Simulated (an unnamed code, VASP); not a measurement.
# Cross-check of LaS between VASP and the unnamed code, part 2 of 2

Aim: how closely do two programs agree when they are given the same cell, functional and k mesh? The cell is taken from a series of VASP runs on this material, whose earlier steps may have relaxed, scaled or displaced it; both programs get it as it stands.

VASP 6.6.1 and the unnamed code.

So far: Set-up; the unnamed code: zone-centre phonons, PBEsol with D3(BJ); VASP: zone-centre phonons, PBEsol with D3(BJ).

## (4) Differences

Known differences besides the potentials themselves: the cutoff is 420 eV in the unnamed code and 450 eV in VASP; the unnamed code makes its cores anew for this functional, VASP keeps those of its PBE data sets; VASP leaves aspherical gradient terms in its spheres out (LASPH is not set), the unnamed code keeps them; the unnamed code takes the dispersion share of the force constants at frozen C6 weights, VASP differentiates the full forces; VASP uses finite displacements, the unnamed code perturbation theory. Total energies have different zeros and are not compared.

Compared:

| quantity | unnamed code | VASP | difference |
| --- | --- | --- | --- |
| optical mode 1 to 3 (cm⁻¹) | 284.7 | 284.6 | +0.03 % |

Modes are paired by rising frequency and degeneracy, not by their patterns, so a pair may still set unlike modes beside each other.

## (5) VASP: zone-centre phonons, r2SCAN

Second derivatives magnify differences that forces hide, and they need a tight electronic threshold. The cell compared in this pair holds 50.90 Å³, against 47.24 Å³ for the pair before.

INCAR reads:

```
SYSTEM = LaS
PREC = Accurate
ENCUT = 450
EDIFF = 1E-08
NELM = 100
ISMEAR = 1
SIGMA = 0.15
LREAL = .FALSE.
ALGO = Normal
METAGGA = R2SCAN
LASPH = .TRUE.
NBANDS = 14
LORBIT = 11
LWAVE = .FALSE.
LCHARG = .FALSE.
KPAR = 2
IBRION = 6
NFREE = 2
POTIM = 0.015
NSW = 1
ISIF = 2
```

POSCAR reads:

```
LaS
1.0
    0.0000000000      2.9413704519      2.9413704519
    2.9413704519      0.0000000000      2.9413704519
    2.9413704519      2.9413704519      0.0000000000
La S
1 1
Direct
    0.0000000000      0.0000000000      0.0000000000
    0.5000000000      0.5000000000      0.5000000000
```

KPOINTS reads:

```
Automatic mesh
0
Gamma
10 10 10
0 0 0
```

Potentials, in the order of the species: La and S (PBE family, release 64).

Started as:

```
$ mpirun -np 2 vasp_std
```

Numbers of over 12 decimals in the logs are rounded to 6 here.

The program printed:

```text
[banner, memory and clock lines left out]
running    2 mpi-ranks, on    1 nodes
[...]
[... a notice as in an earlier step ...]

 LDA part: xc-table for (None), standard interpolation
 POSCAR, INCAR and KPOINTS ok, starting setup
[...]
entering main loop
       N       E                     dE             d eps       ncg     rms          rms(c)
DAV:   1     0.115252868821E+03    0.11525E+03   -0.57465E+03  1316   0.145E+03
DAV:   2    -0.311949331731E+02   -0.14645E+03   -0.14044E+03  1812   0.239E+02
DAV:   3    -0.464175101181E+02   -0.15223E+02   -0.14625E+02  2072   0.109E+02
DAV:   4    -0.471651768605E+02   -0.74767E+00   -0.71829E+00  2358   0.201E+01
[...]
DAV:  16    -0.426297241237E+02    0.54418E-07   -0.70151E-07  2254   0.827E-03    0.811E-04
DAV:  17    -0.426297241614E+02   -0.37709E-07   -0.69347E-08  2152   0.185E-03    0.503E-04
DAV:  18    -0.426297241650E+02   -0.35354E-08   -0.22232E-08  1828   0.122E-03
   1 F= -.42629724E+02 E0= -.42630303E+02  d E =0.173670E-02
[... from here on, the cycles between the ionic steps are left out ...]
   2 F= -.42628956E+02 E0= -.42629537E+02  d E =0.174201E-02
   3 F= -.42628963E+02 E0= -.42629543E+02  d E =0.174024E-02
   4 F= -.42629002E+02 E0= -.42629580E+02  d E =0.173412E-02
   5 F= -.42629002E+02 E0= -.42629580E+02  d E =0.173412E-02
 Finite differences progress:
  Degree of freedom:   2/  2
  Displacement:        2/  2
  Total:               4/  4
```

OUTCAR, selected parts (step 5):

```text
  Total        0.0059263      0.0001294      0.0001294      0.0000000      0.0000000      0.0000000
  in kB        0.1865593      0.0040737      0.0040737      0.0000000      0.0000000      0.0000000
  external PRESSURE =       0.0649022 kB  Pullay stress =       0.0000000 kB

 POSITION                                       TOTAL-FORCE (eV/Angst)
 -----------------------------------------------------------------------------------
      0.00000      0.00000      0.00000        -0.095974      0.000000      0.000000
      2.92637      2.94137      2.94137         0.095974      0.000000      0.000000
 -----------------------------------------------------------------------------------
    total drift:                                0.000639      0.000000      0.000000

  FREE ENERGIE OF THE ION-ELECTRON SYSTEM (eV)
  ---------------------------------------------------
  free  energy   TOTEN  =       -42.6290017692 eV

  energy  without entropy=      -42.6307358909  energy(sigma->0) =      -42.62957981

[... 1 part as in an earlier step ...]

[... 2 further parts left out ...]
[key lines of the parts left out:]
E-fermi :   9.0543
```

## (6) the unnamed code: zone-centre phonons, r2SCAN

The same cell, functional, mesh and smearing now go to the unnamed code, which takes its cutoff from its data sets.

The cell is taken from a series of VASP runs on this material, whose earlier steps may have relaxed, scaled or displaced it; both programs get it as it stands.

input.yaml reads:

```yaml
crystal:
  lattice:
    - [0.0, 2.9413704519, 2.9413704519]
    - [2.9413704519, 0.0, 2.9413704519]
    - [2.9413704519, 2.9413704519, 0.0]
  atoms:
    - { symbol: La, position: [0.0, 0.0, 0.0] }
    - { symbol: S, position: [0.5, 0.5, 0.5] }
hamiltonian:
  xc: r2scan
  pseudopotentials: { kind: paw }
kpoints:
  mp_grid: { grid: [10, 10, 10] }
scf:
  occupations: { method: methfessel_paxton, width: 0.15 }
phonons:
  method: dfpt
  qpoints: [[0, 0, 0]]
```

Started as:

```
$ dft run input.yaml --threads 4 --pin off --max-ram 9216MiB --backend cpu --events-out ev --progress --plain --runs-dir out
```

The program printed:

```text
[...]
Crystal: 2 atoms, lattice volume = 50.895 Å³
Basis set: ecut = 500 eV, 1291 PW (Γ), exchange–correlation on 160×160×160 points (125 copies of the dense FFT grid, shifted against one another)
Bands: 13, of which v1, the nominal top of the filled ones, is band 9 counted from 1 (8 counted from 0)
Symmetry: 48 space group operations
k-points: 102 of 1000 (irreducible under 8 space group operations, time reversal used)
[...]
k-point 2: bands = [... 5 lower, 7.0762, 7.4634, 7.4634, 11.9744, 12.5080, 12.5080, 13.5566, 13.5566]
  k-point 101: bands = [... 5 lower, 6.7733, 7.5956, 7.6524, 11.6161, 12.8586, 13.6577, 13.6959, 13.7230]
[...]
ASR residual: 3.071e-4 → 0.000e0 eV/Å²; symmetrization residual: 1.600e-6 eV/Å²
  ASR residual per site (eV/Å²): 2.31e-5 3.07e-4
  Γ frequencies (cm⁻¹): 0.00 0.00 0.00 259.51 259.51 259.51
[...]
--- Phonons (arbitrary-q DFPT): 1 explicit q-point ---
[...]
[key lines of the parts left out:]
SCF converged after 9 iterations
Free energy (F): -7175.360440 eV
Fermi energy:    11.825885 eV
```

Wall time 18 s (4 threads of Arm Neoverse V2, shared host); peak memory 1.4 GiB; 65 s of CPU time.

## (7) Comparison

What differs besides the data sets and the points named for the pairs above, as far as they apply: VASP keeps PBE cores, the unnamed code makes them for the functional; the cutoff is 500 eV in the unnamed code and 450 eV in VASP. Total energies have different zeros and are not compared.

Both answers:

| quantity | unnamed code | VASP | difference |
| --- | --- | --- | --- |
| optical mode 1 to 3 (cm⁻¹) | 259.5 | 257.4 | +0.80 % |

Modes are paired by rising frequency and degeneracy, not by their patterns, so a pair may still set unlike modes beside each other.

## (8) What came out

```
r.m.s. difference of the optical zone-centre modes, each program's sorted by frequency (zone-centre phonons, PBEsol with D3(BJ)) : 0.087 cm⁻¹
r.m.s. difference of the optical zone-centre modes, each program's sorted by frequency (zone-centre phonons, r2SCAN)             : 2.1 cm⁻¹
difference in optical mode 1 to 3 (zone-centre phonons, r2SCAN)                                                                  : +0.8 %
```

What this shows: The r.m.s. difference of the optical zone-centre modes, each program's sorted by frequency is 0.087 cm⁻¹ (zone-centre phonons, PBEsol with D3(BJ)). Among the rows given in per cent, the largest difference of the zone-centre phonons, r2SCAN pair is in optical mode 1 to 3, +0.8 %. Such differences can come from data sets, numerical settings and the points named under the comparisons, not from the functional's error against experiment.

[Lines on the potential files, build, host, timing and source positions are cut from VASP's logs without a mark.]

[Logs are printed without paths, hosts, clocks, repeated set-up lines and the standing remarks that a program may print on its own settings, such as how far it seeks lower states.]

[Hosts, paths, dates, database ids (printed as entryN), source tags and the programs' standing remarks are cut or masked in the printed files.]
